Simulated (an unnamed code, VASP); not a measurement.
# Ti (Titanium) in two plane-wave programs

Wanted: the spread between two codes on one cell, functional and k mesh. The cell is taken from a series of runs on this material, whose earlier steps may have relaxed, scaled, displaced or heated it; both programs get it as it stands.

Program: the unnamed code. Level of theory: plane waves, with VASP 6.6.1 beside it; PBEsol. Results are calculated unless marked as measured.

## Step 1: The starting structure

The structure is hexagonal, space group P6_3/mmc (No. 194). The conventional cell has a = 2.901 Å, b = 2.901 Å, c = 4.589 Å, α = 90.00°, β = 90.00°, γ = 120.00°. Nearest to Ti lie 12 Ti at 2.84 to 2.90 Å.

## Step 2: VASP: zone-centre phonons, PBEsol

Second derivatives magnify differences that forces hide, and they need a tight electronic threshold.

Lines of VASP's logs that name or quote its potential files are left out.

Input file INCAR:

```
SYSTEM = Ti
PREC = Accurate
ENCUT = 500
EDIFF = 1E-08
NELM = 120
ISMEAR = 1
SIGMA = 0.2
LREAL = .FALSE.
ALGO = Normal
GGA = PS
NBANDS = 18
LASPH = .TRUE.
LORBIT = 11
LWAVE = .FALSE.
LCHARG = .FALSE.
ISIF = 2
IBRION = 8
GGA_COMPAT = .FALSE.
KPAR = 2
```

Input file POSCAR:

```
Ti
1.0
    2.9008970787      0.0000000000      0.0000000000
   -1.4504485394      2.5122505639      0.0000000000
    0.0000000000      0.0000000000      4.5886093295
Ti
2
Direct
    0.3333333334      0.6666666668      0.2500000000
    0.6666666668      0.3333333334      0.7500000000
```

Input file KPOINTS:

```
Automatic mesh
0
Gamma
21 21 12
0 0 0
```

Potentials, in the order of the species: Ti_sv (PBE family, release 64).

Command:

```sh
mpirun -np 2 vasp_std
```

Numbers of over 12 decimals in the logs are rounded to 6 here.

What it wrote:

```text
[banner, memory and clock lines left out]
running    2 mpi-ranks, on    1 nodes
 distrk:  each k-point on    1 cores,    2 groups
 distr:  one band on    1 cores,    1 groups

 POSCAR found type information on POSCAR Ti
 POSCAR found :  1 types and       2 ions
|                                                                             |
|               ----> ADVICE to this user running VASP <----                  |
|                                                                             |
|     You enforced a specific xc type in the INCAR file but a different       |
|     [... a line on the potential file left out ...]
|     I HOPE YOU KNOW WHAT YOU ARE DOING!                                     |
|                                                                             |

 LDA part: xc-table for (Slater+PW92), standard interpolation
 POSCAR, INCAR and KPOINTS ok, starting setup
 FFT: planning ... GRIDC
 FFT: planning ... GRID_SOFT
 FFT: planning ... GRID
 WAVECAR not read
 entering main loop
       N       E                     dE             d eps       ncg     rms          rms(c)
DAV:   2     0.107888935411E+02   -0.24295E+03   -0.23982E+03 12276   0.451E+02
DAV:   3    -0.177598704183E+02   -0.28549E+02   -0.28217E+02 22864   0.127E+02
DAV:   4    -0.188622992042E+02   -0.11024E+01   -0.11016E+01 13742   0.263E+01
DAV:   5    -0.189161955890E+02   -0.53896E-01   -0.53885E-01 18830   0.411E+00    0.129E+01
DAV:   6    -0.166828100191E+02    0.22334E+01   -0.79890E+00 14216   0.299E+01    0.321E+00
DAV:   7    -0.166573551852E+02    0.25455E-01   -0.88464E-01 18430   0.715E+00    0.210E+00
DAV:   8    -0.166862022759E+02   -0.28847E-01   -0.23611E-01 14116   0.590E+00    0.765E-01
DAV:   9    -0.166764656447E+02    0.97366E-02   -0.56101E-02 14350   0.250E+00    0.730E-02
DAV:  10    -0.166768671997E+02   -0.40156E-03   -0.31450E-03 17782   0.380E-01    0.990E-02
DAV:  11    -0.166769288091E+02   -0.61609E-04   -0.24146E-04 14232   0.121E-01    0.373E-02
DAV:  12    -0.166769208808E+02    0.79283E-05   -0.41723E-05 15074   0.569E-02    0.622E-03
DAV:  13    -0.166769209533E+02   -0.72483E-07   -0.13942E-06 14894   0.108E-02    0.435E-04
DAV:  14    -0.166769210608E+02   -0.10755E-06   -0.21146E-07 18834   0.282E-03    0.733E-04
DAV:  15    -0.166769210594E+02    0.14147E-08   -0.28792E-08 12602   0.139E-03
   1 F= -.16676921E+02 E0= -.16678411E+02  d E =0.446973E-02
 Linear response reoptimize wavefunctions to high precision
DAV:   1    -0.166769210987E+02   -0.39317E-07   -0.48648E-09 11974   0.466E-04
DAV:   2    -0.166769210988E+02   -0.40473E-10   -0.20233E-10  7008   0.140E-04
 Linear response DOF=           2
 Linear response progress:
  Degree of freedom:   1/  2
       N       E                     dE             d eps       ncg     rms          rms(c)
RMM:   1    -0.572227868981E+00   -0.57223E+00    0.28202E+01 55844   0.144E+02
RMM:   2    -0.547518008338E+00    0.24710E-01   -0.34554E-01101930   0.475E+00    0.280E-01
RMM:   3    -0.544461868059E+00    0.30561E-02   -0.20485E-02113909   0.126E+00    0.125E-01
RMM:   4    -0.544756682431E+00   -0.29481E-03   -0.83457E-03133406   0.548E-01    0.174E-02
RMM:   5    -0.545364770956E+00   -0.60809E-03   -0.16931E-03140841   0.211E-01    0.115E-02
RMM:   6    -0.545646963800E+00   -0.28219E-03   -0.71746E-04139198   0.107E-01    0.139E-02
RMM:   7    -0.546262723534E+00   -0.61576E-03   -0.14111E-04127810   0.534E-02    0.282E-03
RMM:   8    -0.546446605953E+00   -0.18388E-03   -0.52524E-05140716   0.288E-02    0.102E-03
RMM:   9    -0.546472863480E+00   -0.26258E-04   -0.12308E-05143507   0.149E-02    0.525E-04
RMM:  10    -0.546498458475E+00   -0.25595E-04   -0.11803E-05140550   0.803E-03    0.138E-04
RMM:  11    -0.546504182038E+00   -0.57236E-05   -0.75211E-06144967   0.465E-03    0.925E-05
RMM:  12    -0.546503259122E+00    0.92292E-06   -0.82623E-06143885   0.275E-03    0.578E-05
RMM:  13    -0.546503424079E+00   -0.16496E-06   -0.56912E-06147407   0.182E-03    0.628E-05
RMM:  14    -0.546500830881E+00    0.25932E-05   -0.56254E-06134291   0.129E-03    0.110E-04
[...]
RMM:  18    -0.546500846155E+00    0.84693E-07   -0.23996E-06141665   0.532E-04    0.160E-04
RMM:  19    -0.546503899277E+00   -0.30531E-05   -0.19886E-06121425   0.613E-04    0.471E-05
RMM:  20    -0.546504992287E+00   -0.10930E-05   -0.16492E-06121983   0.482E-04    0.348E-05
RMM:  21    -0.546505192041E+00   -0.19975E-06   -0.12995E-06141837   0.403E-04    0.385E-05
RMM:  22    -0.546505325573E+00   -0.13353E-06   -0.12471E-06141756   0.359E-04    0.439E-05
RMM:  23    -0.546505469976E+00   -0.14440E-06   -0.99594E-07126129   0.339E-04    0.456E-05
RMM:  24    -0.546505527564E+00   -0.57588E-07   -0.85021E-07133716   0.317E-04    0.462E-05
RMM:  25    -0.546505544346E+00   -0.16782E-07   -0.66277E-07123461   0.309E-04    0.435E-05
 first order change of Fermi-energy   0.65160E-04
 force on displaced ion       1 direction 1 :  -1.415  -0.001   0.000
 Linear response progress:
  Degree of freedom:   2/  2
       N       E                     dE             d eps       ncg     rms          rms(c)
RMM:   1    -0.677214022912E+00   -0.67721E+00    0.31201E+01 18835   0.146E+02
RMM:   2    -0.641048010886E+00    0.36166E-01   -0.34815E-01 35039   0.479E+00    0.292E-01
RMM:   3    -0.639154931843E+00    0.18931E-02   -0.25426E-02 38232   0.130E+00    0.130E-01
RMM:   4    -0.640347369204E+00   -0.11924E-02   -0.10338E-02 43888   0.584E-01    0.500E-02
RMM:   5    -0.640787222913E+00   -0.43985E-03   -0.20750E-03 41648   0.243E-01    0.211E-02
RMM:   6    -0.641322977698E+00   -0.53575E-03   -0.80841E-04 46535   0.130E-01    0.114E-02
RMM:   7    -0.641640563306E+00   -0.31759E-03   -0.13560E-04 46430   0.577E-02    0.763E-03
RMM:   8    -0.642162314416E+00   -0.52175E-03   -0.43748E-05 41813   0.347E-02    0.244E-03
RMM:   9    -0.642184110244E+00   -0.21796E-04   -0.86347E-06 46379   0.176E-02    0.101E-03
RMM:  10    -0.642160882085E+00    0.23228E-04   -0.24639E-06 46499   0.984E-03    0.263E-04
RMM:  11    -0.642162975902E+00   -0.20938E-05    0.42776E-07 48052   0.569E-03    0.231E-04
RMM:  12    -0.642169976072E+00   -0.70002E-05    0.16489E-07 46460   0.357E-03    0.937E-05
RMM:  13    -0.642173943003E+00   -0.39669E-05   -0.82411E-08 48131   0.239E-03    0.875E-05
RMM:  14    -0.642171912743E+00    0.20303E-05   -0.31131E-07 46638   0.164E-03    0.262E-05
[...]
RMM:  20    -0.642172682421E+00   -0.12656E-07   -0.40969E-08 47438   0.503E-04    0.233E-05
RMM:  21    -0.642172639905E+00    0.42516E-07    0.68710E-08 43445   0.461E-04    0.306E-05
RMM:  22    -0.642172722443E+00   -0.82538E-07   -0.10384E-07 42523   0.428E-04    0.261E-05
RMM:  23    -0.642172609679E+00    0.11276E-06    0.16280E-07 42198   0.410E-04    0.389E-05
RMM:  24    -0.642172715659E+00   -0.10598E-06   -0.66230E-09 41474   0.382E-04    0.312E-05
RMM:  25    -0.642172815749E+00   -0.10009E-06    0.34374E-08 42930   0.366E-04    0.229E-05
RMM:  26    -0.642172841848E+00   -0.26099E-07   -0.28255E-09 45682   0.337E-04    0.219E-05
RMM:  27    -0.642172846407E+00   -0.45589E-08    0.85073E-08 45578   0.318E-04    0.233E-05
 first order change of Fermi-energy  -0.17099E-03
 force on displaced ion       1 direction 3 :  -0.000  -0.000  -3.293
 Linear response finished
```

Parts of OUTCAR (step 2):

```text
ion  position               nearest neighbor table
   1  0.333  0.667  0.250-   2 2.84   2 2.84   2 2.84   2 2.84   2 2.84   2 2.84
   2  0.667  0.333  0.750-   1 2.84   1 2.84   1 2.84   1 2.84   1 2.84   1 2.84

  LATTYP: Found a hexagonal cell.
 ALAT       =     2.9008970787
 C/A-ratio  =     1.5817897723

 Subroutine GETGRP returns: Found 24 space group operations
 (whereof 12 operations were pure point group operations)

The static configuration has the point symmetry D_3d.
 The point group associated with its full space group is D_6h.

 Found    336 irreducible k-points:

   k-points           NKPTS =    336   k-points in BZ     NKDIM =    336   number of bands    NBANDS=     18

   dimension x,y,z NGX =    24 NGY =   24 NGZ =   36
   dimension x,y,z NGXF=    48 NGYF=   48 NGZF=   72

   ENCUT  =  500.0 eV  36.75 Ry    6.06 a.u.   5.29  5.29  8.37*2*pi/ulx,y,z

   NELECT =      24.0000    total number of electrons

 k-points in reciprocal lattice and weights: Automatic mesh
   0.00000000  0.00000000  0.00000000       0.000
   0.04761905 -0.00000000  0.00000000       0.001
   0.09523810 -0.00000000  0.00000000       0.001
   0.14285714  0.00000000  0.00000000       0.001
   0.19047619 -0.00000000  0.00000000       0.001
   0.23809524  0.00000000  0.00000000       0.001
   0.28571429  0.00000000  0.00000000       0.001
   0.33333333  0.00000000  0.00000000       0.001
   0.38095238 -0.00000000  0.00000000       0.001
[...]
0.33333333  0.28571429  0.50000000       0.002
   0.33333333  0.33333333  0.50000000       0.000

 average (electrostatic) potential at core
       1 -71.8157       2 -71.8157

  Total       -0.0747270     -0.0747270     -0.0740709      0.0000000      0.0000000     -0.0000000
  in kB       -3.5802361     -3.5802361     -3.5488043      0.0000000      0.0000000     -0.0000000
  external PRESSURE =      -3.5697588 kB  Pullay stress =       0.0000000 kB

  energy-cutoff  :      500.00
  volume of cell :       33.44
      direct lattice vectors                 reciprocal lattice vectors
     2.900897079  0.000000000  0.000000000     0.344720951  0.199024734  0.000000000
    -1.450448539  2.512250564  0.000000000     0.000000000  0.398049468  0.000000000
     0.000000000  0.000000000  4.588609329     0.000000000  0.000000000  0.217930952

 POSITION                                       TOTAL-FORCE (eV/Angst)
 -----------------------------------------------------------------------------------
     -0.00000      1.67483      1.14715         0.000000      0.000000      0.000000
      1.45045      0.83742      3.44146        -0.000000     -0.000000     -0.000000
 -----------------------------------------------------------------------------------
    total drift:                               -0.000000     -0.000000      0.000000

 Eigenvectors and eigenvalues of the dynamical matrix
 ----------------------------------------------------

   1 f  =    5.797885 THz    36.429189 2PiTHz  193.396643 cm-1    23.978117 meV
             X         Y         Z           dx          dy          dz
     -0.000000  1.674834  1.147152     0.000000    0.000000    0.707107
      1.450449  0.837417  3.441457     0.000000    0.000000   -0.707107

   2 f  =    3.800177 THz    23.877214 2PiTHz  126.760247 cm-1    15.716261 meV
             X         Y         Z           dx          dy          dz
     -0.000000  1.674834  1.147152    -0.579468    0.405237   -0.000000
      1.450449  0.837417  3.441457     0.579468   -0.405237    0.000000

   3 f  =    3.800177 THz    23.877214 2PiTHz  126.760247 cm-1    15.716261 meV
             X         Y         Z           dx          dy          dz
     -0.000000  1.674834  1.147152    -0.405237   -0.579468    0.000000
      1.450449  0.837417  3.441457     0.405237    0.579468    0.000000

   4 f  =    0.000000 THz     0.000000 2PiTHz    0.000000 cm-1     0.000000 meV
             X         Y         Z           dx          dy          dz
     -0.000000  1.674834  1.147152     0.000000    0.000000    0.707107
      1.450449  0.837417  3.441457     0.000000    0.000000    0.707107

   5 f/i=    0.000000 THz     0.000000 2PiTHz    0.000001 cm-1     0.000000 meV
             X         Y         Z           dx          dy          dz
     -0.000000  1.674834  1.147152     0.189677   -0.681192    0.000000
      1.450449  0.837417  3.441457     0.189677   -0.681192    0.000000

   6 f/i=    0.000000 THz     0.000000 2PiTHz    0.000002 cm-1     0.000000 meV
             X         Y         Z           dx          dy          dz
     -0.000000  1.674834  1.147152    -0.681192   -0.189677    0.000000
      1.450449  0.837417  3.441457    -0.681192   -0.189677    0.000000

 ELASTIC MODULI CONTR FROM IONIC RELAXATION (kBar)
 Direction    XX          YY          ZZ          XY          YZ          ZX
 --------------------------------------------------------------------------------
 XX        -176.1863    176.1863      0.0000      0.0000      0.0000     -0.0000
 YY         176.1863   -176.1863     -0.0000      0.0000      0.0000      0.0000
 ZZ           0.0000     -0.0000     -0.0000      0.0000      0.0000      0.0000
 XY           0.0000      0.0000      0.0000   -176.1863      0.0000      0.0000
 YZ           0.0000      0.0000      0.0000      0.0000      0.0000      0.0000
 ZX          -0.0000      0.0000      0.0000      0.0000      0.0000     -0.0000
 --------------------------------------------------------------------------------
```

(Continued in part 2 of 2.)

[Lines on the potential files, build, host, timing and source positions are cut from VASP's logs without a mark.]

[Logs are printed without paths, hosts, clocks, repeated set-up lines and the standing remarks that a program may print on its own settings, such as how far it seeks lower states.]

[Hosts, paths, dates, database ids (printed as entryN), source tags and the programs' standing remarks are cut or masked in the printed files.]

[VASP runs that did not converge can be left out without a line of their own.]
